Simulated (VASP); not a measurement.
# BaMg2Sb2 (P-3m1) in VASP: further runs, part 2 of 3

VASP 6.6.1. Earlier steps stand in the parts before.

## Step 3: Single point, r2SCAN (volume scaled by 1.03, then relaxed in part)

POSCAR reads:

```
BaMg2Sb2
1.0
    4.8369825434      0.0000000000      0.0000000000
   -2.4184912717      4.1889497602      0.0000000000
    0.0000000000      0.0000000000      8.2758461559
Ba Mg Sb
1 2 2
Direct
    0.0000000000      0.0000000000      0.0000000000
    0.3333333333      0.6666666667      0.6230093728
    0.6666666667      0.3333333333      0.3769906272
    0.3333333333      0.6666666667      0.2703554138
    0.6666666667      0.3333333333      0.7296445862
```

INCAR.step1 reads:

```
PREC = Accurate
ENCUT = 520
ISMEAR = 0
SIGMA = 0.02
LREAL = F
LASPH = T
NELM = 60
NBANDS = 20
GGA = PE
ALGO = Normal
EDIFF = 1E-4
LWAVE = T
LCHARG = F
```

INCAR.step2 reads:

```
PREC = Accurate
ENCUT = 520
EDIFF = 1E-6
ISMEAR = 0
SIGMA = 0.02
LREAL = F
LASPH = T
NELM = 60
ALGO = Normal
ISIF = 2
LWAVE = F
LCHARG = T
METAGGA = R2SCAN
LMIXTAU = T
LELF = T
LVHAR = T
NBANDS = 20
ISTART = 1
```

KPOINTS reads:

```
regular mesh
0
Gamma
  6 6 4
```

Potentials or basis: VASP PAW PBE potentials, release 64 (Ba_sv, Mg, Sb).

Run with:

```sh
$ cat potpaw_PBE.64/Ba_sv/POTCAR potpaw_PBE.64/Mg/POTCAR potpaw_PBE.64/Sb/POTCAR > POTCAR
$ cp INCAR.step1 INCAR
$ mpirun -np 1 vasp_std > vasp.out
$ cp INCAR.step2 INCAR
$ mpirun -np 1 vasp_std > vasp.out
```

OUTCAR:

```text
PREC = Accurate
   ENCUT = 520
   EDIFF = 1E-6
   ISMEAR = 0
   LREAL = F
   LASPH = T
   NELM = 60
   ISIF = 2
   METAGGA = R2SCAN
   ISTART = 1

 ion  position               nearest neighbor table
   1  0.000  0.000  0.000-   4 3.58   5 3.58   4 3.58   5 3.58   5 3.58   4 3.58   2 4.19   3 4.19
                             2 4.19   3 4.19   2 4.19   3 4.19
   2  0.333  0.667  0.623-   4 2.92   5 2.93   5 2.93   5 2.93   3 3.46   3 3.46   3 3.46   1 4.19
                             1 4.19   1 4.19
   3  0.667  0.333  0.377-   5 2.92   4 2.93   4 2.93   4 2.93   2 3.46   2 3.46   2 3.46   1 4.19
                             1 4.19   1 4.19
   4  0.333  0.667  0.270-   2 2.92   3 2.93   3 2.93   3 2.93   1 3.58   1 3.58   1 3.58
   5  0.667  0.333  0.730-   3 2.92   2 2.93   2 2.93   2 2.93   1 3.58   1 3.58   1 3.58

  LATTYP: Found a hexagonal cell.
 ALAT       =     4.8369825434
 C/A-ratio  =     1.7109522479

  Lattice vectors:

 A1 = (   4.8369825434,   0.0000000000,   0.0000000000)
 A2 = (  -2.4184912717,   4.1889497602,   0.0000000000)
 A3 = (   0.0000000000,   0.0000000000,   8.2758461559)

Analysis of symmetry for initial positions (statically):
[... 178 lines left out ...]
 E-fermi :   3.1628     XC(G=0):  -8.7345

 val. band max:        2.9725329633   @ k =   0.0000   0.0000   0.0000
 cond. band min:       4.1382473796   @ k =   0.5000   0.0000   0.0000
 fundamental gap:      1.1657144163
 Fermi energy:         3.1627607391

 k-point     1 :       0.0000    0.0000    0.0000
  band No.  band energies     occupation
      1     -25.7945      2.00000
      2     -10.6810      2.00000
      3     -10.5186      2.00000
      4     -10.5186      2.00000
      5      -6.4195      2.00000
      6      -5.4546      2.00000
[... 541 lines left out ...]
     19       8.4980      0.00000
     20       8.4980      0.00000

------------------------ aborting loop because EDIFF is reached ----------------------------------------

  FORCE on cell =-STRESS in cart. coord.  units (eV):
  Direction    XX          YY          ZZ          XY          YZ          ZX
  --------------------------------------------------------------------------------------
  -------------------------------------------------------------------------------------
  Total       -0.9921328     -0.9921328     -0.9773368      0.0000000      0.0000000      0.0000000
  in kB       -9.4795624     -9.4795624     -9.3381907      0.0000000      0.0000000      0.0000000
  external PRESSURE =      -9.4324385 kB  Pullay stress =       0.0000000 kB

 VOLUME and BASIS-vectors are now :
 -----------------------------------------------------------------------------
  energy-cutoff  :      520.00
  volume of cell :      167.68
      direct lattice vectors                 reciprocal lattice vectors
     4.836982543  0.000000000  0.000000000     0.206740461  0.119361661  0.000000000
    -2.418491272  4.188949760  0.000000000     0.000000000  0.238723321  0.000000000
     0.000000000  0.000000000  8.275846156     0.000000000  0.000000000  0.120833566

 POSITION                                       TOTAL-FORCE (eV/Angst)
 -----------------------------------------------------------------------------------
      0.00000      0.00000      0.00000        -0.000000      0.000000      0.000000
     -0.00000      2.79263      5.15593         0.000000      0.000000     -0.007733
      2.41849      1.39632      3.11992        -0.000000     -0.000000      0.007733
     -0.00000      2.79263      2.23742        -0.000000     -0.000000      0.038215
      2.41849      1.39632      6.03843        -0.000000      0.000000     -0.038215
 -----------------------------------------------------------------------------------
    total drift:                                0.000000      0.000000      0.000000

  FREE ENERGIE OF THE ION-ELECTRON SYSTEM (eV)
  ---------------------------------------------------
  free  energy   TOTEN  =       -90.8433800892 eV

  energy  without entropy=      -90.8433800892  energy(sigma->0) =      -90.84338009
```

OSZICAR.step1:

```text
N       E                     dE             d eps       ncg     rms          rms(c)
DAV:   1     0.120665235221E+03    0.12067E+03   -0.85179E+03   960   0.956E+02
DAV:   2    -0.576234933589E+01   -0.12643E+03   -0.12298E+03  1236   0.153E+02
DAV:   3    -0.173615928521E+02   -0.11599E+02   -0.11522E+02  1224   0.519E+01
DAV:   4    -0.176478749049E+02   -0.28628E+00   -0.28598E+00  1476   0.810E+00
DAV:   5    -0.176550159017E+02   -0.71410E-02   -0.71401E-02  1264   0.101E+00    0.502E+00
DAV:   6    -0.171209341293E+02    0.53408E+00   -0.85978E-01  1112   0.302E+00    0.294E+00
DAV:   7    -0.170469166572E+02    0.74017E-01   -0.57101E-01  1184   0.267E+00    0.111E+00
DAV:   8    -0.170522458134E+02   -0.53292E-02   -0.66399E-02  1096   0.120E+00    0.135E-01
DAV:   9    -0.170514363089E+02    0.80950E-03   -0.46400E-03  1148   0.300E-01    0.919E-02
DAV:  10    -0.170517067537E+02   -0.27044E-03   -0.53529E-04  1280   0.111E-01    0.322E-02
DAV:  11    -0.170517713905E+02   -0.64637E-04   -0.17391E-04  1084   0.538E-02
   1 F= -.17051771E+02 E0= -.17051771E+02  d E =-.646535E-22
```

It took 3.7 min on 1 thread of AMD EPYC 7R13 (Zen 3), shared host; peak memory 0.33 GiB.

What came out:

```
Free energy            : -90.8434 eV
Pressure               : -0.9 GPa
Largest force          : 0.038 eV/Å
Band gap on the k mesh : 1.17 eV, indirect (least direct gap 1.89 eV)
```

Forces on the atoms (eV/Å):
```
Ba   0.000  0.000  0.000
Mg   0.000  0.000 -0.008
Mg   0.000  0.000  0.008
Sb   0.000  0.000  0.038
Sb   0.000  0.000 -0.038
```

Caveat: the PAW data sets were made with another functional, which shifts forces and pressure a little; spin-orbit coupling is left out, which moves the levels of the heavy elements. A k mesh can miss the band edges.

## Step 4: Single point, r2SCAN (volume scaled by 1.06, then relaxed in part)

POSCAR reads:

```
BaMg2Sb2
1.0
    4.8825024022      0.0000000000      0.0000000000
   -2.4412512011      4.2283711144      0.0000000000
    0.0000000000      0.0000000000      8.3588235587
Ba Mg Sb
1 2 2
Direct
    0.0000000000      0.0000000000      0.0000000000
    0.3333333333      0.6666666667      0.6226863197
    0.6666666667      0.3333333333      0.3773136803
    0.3333333333      0.6666666667      0.2713899090
    0.6666666667      0.3333333333      0.7286100910
```

INCAR.step1, as its differences from that of step 3:

```diff
@@ -6,3 +6,3 @@
 LASPH = T
-NELM = 60
+NELM = 80
 NBANDS = 20
```

INCAR.step2, as its differences from that of step 3:

```diff
@@ -7,3 +7,3 @@
 LASPH = T
-NELM = 60
+NELM = 80
 ALGO = Normal
```

KPOINTS is that of step 3.

Potentials or basis: VASP PAW PBE potentials, release 64 (Ba_sv, Mg, Sb).

Run with:

```sh
$ cat potpaw_PBE.64/Ba_sv/POTCAR potpaw_PBE.64/Mg/POTCAR potpaw_PBE.64/Sb/POTCAR > POTCAR
$ cp INCAR.step1 INCAR
$ mpirun -np 1 vasp_std > vasp.out
$ cp INCAR.step2 INCAR
$ mpirun -np 1 vasp_std > vasp.out
```

OUTCAR:

```text
PREC = Accurate
   ENCUT = 520
   EDIFF = 1E-6
   ISMEAR = 0
   LREAL = F
   LASPH = T
   NELM = 80
   ISIF = 2
   METAGGA = R2SCAN
   ISTART = 1

 ion  position               nearest neighbor table
   1  0.000  0.000  0.000-   4 3.62   5 3.62   5 3.62   4 3.62   5 3.62   4 3.62
   2  0.333  0.667  0.623-   4 2.94   5 2.95   5 2.95   5 2.95   3 3.49   3 3.49   3 3.49
   3  0.667  0.333  0.377-   5 2.94   4 2.95   4 2.95   4 2.95   2 3.49   2 3.49   2 3.49
   4  0.333  0.667  0.271-   2 2.94   3 2.95   3 2.95   3 2.95   1 3.62   1 3.62   1 3.62
   5  0.667  0.333  0.729-   3 2.94   2 2.95   2 2.95   2 2.95   1 3.62   1 3.62   1 3.62

  LATTYP: Found a hexagonal cell.
 ALAT       =     4.8825024022
 C/A-ratio  =     1.7119957903

  Lattice vectors:

 A1 = (   4.8825024022,   0.0000000000,   0.0000000000)
 A2 = (  -2.4412512011,   4.2283711144,   0.0000000000)
 A3 = (   0.0000000000,   0.0000000000,   8.3588235587)

Analysis of symmetry for initial positions (statically):
=====================================================================
[... 176 lines left out ...]

 E-fermi :   2.9724     XC(G=0):  -8.6225

 val. band max:        2.7925782826   @ k =   0.0000   0.0000   0.0000
 cond. band min:       3.9783497040   @ k =   0.5000  -0.0000   0.0000
 fundamental gap:      1.1857714214
 Fermi energy:         2.9724064691

 k-point     1 :       0.0000    0.0000    0.0000
  band No.  band energies     occupation
      1     -26.0680      2.00000
      2     -10.9188      2.00000
      3     -10.7863      2.00000
      4     -10.7863      2.00000
      5      -6.5058      2.00000
      6      -5.6028      2.00000
[... 541 lines left out ...]
     19       8.1915      0.00000
     20       8.1915      0.00000

------------------------ aborting loop because EDIFF is reached ----------------------------------------

  FORCE on cell =-STRESS in cart. coord.  units (eV):
  Direction    XX          YY          ZZ          XY          YZ          ZX
  --------------------------------------------------------------------------------------
  -------------------------------------------------------------------------------------
  Total       -2.0549274     -2.0549274     -2.0441134      0.0000000     -0.0000000      0.0000000
  in kB      -19.0785931    -19.0785931    -18.9781926      0.0000000     -0.0000000      0.0000000
  external PRESSURE =     -19.0451262 kB  Pullay stress =       0.0000000 kB

 VOLUME and BASIS-vectors are now :
 -----------------------------------------------------------------------------
  energy-cutoff  :      520.00
  volume of cell :      172.57
      direct lattice vectors                 reciprocal lattice vectors
     4.882502402  0.000000000  0.000000000     0.204813007  0.118248845  0.000000000
    -2.441251201  4.228371114  0.000000000     0.000000000  0.236497690  0.000000000
     0.000000000  0.000000000  8.358823559     0.000000000  0.000000000  0.119634060

 POSITION                                       TOTAL-FORCE (eV/Angst)
 -----------------------------------------------------------------------------------
      0.00000      0.00000      0.00000        -0.000000      0.000000      0.000000
     -0.00000      2.81891      5.20493         0.000000      0.000000     -0.007246
      2.44125      1.40946      3.15390        -0.000000      0.000000      0.007246
     -0.00000      2.81891      2.26850        -0.000000      0.000000      0.036334
      2.44125      1.40946      6.09032        -0.000000     -0.000000     -0.036334
 -----------------------------------------------------------------------------------
    total drift:                                0.000000     -0.000000     -0.000000

  FREE ENERGIE OF THE ION-ELECTRON SYSTEM (eV)
  ---------------------------------------------------
  free  energy   TOTEN  =       -90.8003029581 eV

  energy  without entropy=      -90.8003029581  energy(sigma->0) =      -90.80030296
```

OUTCAR.step1:

```text
PREC = Accurate
   ENCUT = 520
   ISMEAR = 0
   LREAL = F
[... 782 lines left out ...]
     -0.00000      2.81891      5.20493         0.000000     -0.000000      0.018245
      2.44125      1.40946      3.15390        -0.000000      0.000000     -0.018245
     -0.00000      2.81891      2.26850         0.000000     -0.000000     -0.067544
      2.44125      1.40946      6.09032         0.000000      0.000000      0.067544
 -----------------------------------------------------------------------------------
    total drift:                                0.000000     -0.000000     -0.000000

  FREE ENERGIE OF THE ION-ELECTRON SYSTEM (eV)
  ---------------------------------------------------
  free  energy   TOTEN  =       -17.0220892455 eV

  energy  without entropy=      -17.0220892455  energy(sigma->0) =      -17.02208925
```

OSZICAR.step1:

```text
N       E                     dE             d eps       ncg     rms          rms(c)
DAV:   1     0.121286069672E+03    0.12129E+03   -0.84426E+03   960   0.951E+02
DAV:   2    -0.553817963988E+01   -0.12682E+03   -0.12255E+03  1280   0.154E+02
DAV:   3    -0.173237070844E+02   -0.11786E+02   -0.11718E+02  1188   0.526E+01
DAV:   4    -0.176192364720E+02   -0.29553E+00   -0.29516E+00  1472   0.827E+00
DAV:   5    -0.176257585601E+02   -0.65221E-02   -0.65212E-02  1224   0.997E-01    0.488E+00
DAV:   6    -0.170896867772E+02    0.53607E+00   -0.88010E-01  1112   0.300E+00    0.286E+00
DAV:   7    -0.170168791609E+02    0.72808E-01   -0.56355E-01  1188   0.263E+00    0.109E+00
DAV:   8    -0.170225647697E+02   -0.56856E-02   -0.64742E-02  1080   0.118E+00    0.142E-01
DAV:   9    -0.170217391466E+02    0.82562E-03   -0.44532E-03  1172   0.293E-01    0.867E-02
DAV:  10    -0.170220323350E+02   -0.29319E-03   -0.57184E-04  1296   0.112E-01    0.307E-02
DAV:  11    -0.170220892455E+02   -0.56910E-04   -0.18992E-04  1112   0.536E-02
   1 F= -.17022089E+02 E0= -.17022089E+02  d E =-.517060E-27
```

It took 3.5 min on 1 thread of AMD EPYC 7R13 (Zen 3), shared host; peak memory 0.33 GiB.

Results:

```yaml
Free_energy: -90.8003 eV
Pressure: -1.9 GPa
Largest_force: 0.036 eV/Å
Band_gap_on_the_k_mesh: 1.19 eV, indirect (least direct gap 1.79 eV)
```

Forces on the atoms (eV/Å):
```
Ba   0.000  0.000  0.000
Mg   0.000  0.000 -0.007
Mg   0.000  0.000  0.007
Sb   0.000  0.000  0.036
Sb   0.000  0.000 -0.036
```

Levels at points of the mesh, in eV from the valence-band top:
```tsv
k point	band 10	band 11	band 12	band 13	band 14	band 15
(0.00, 0.00, 0.00)	-0.10	0.00	0.00	1.79	1.86	2.44
(0.50, 0.00, 0.00)	-1.43	-1.31	-0.94	1.19	2.99	3.29
(0.00, 0.00, 0.50)	-0.54	-0.54	-0.54	1.74	2.61	2.82
(0.50, 0.00, 0.50)	-1.56	-0.64	-0.55	1.42	2.08	2.87
```

Caveat: the PAW data sets were made with another functional, which shifts forces and pressure a little; spin-orbit coupling is left out, which moves the levels of the heavy elements. A k mesh can miss the band edges.

(Continued in part 3 of 3.)
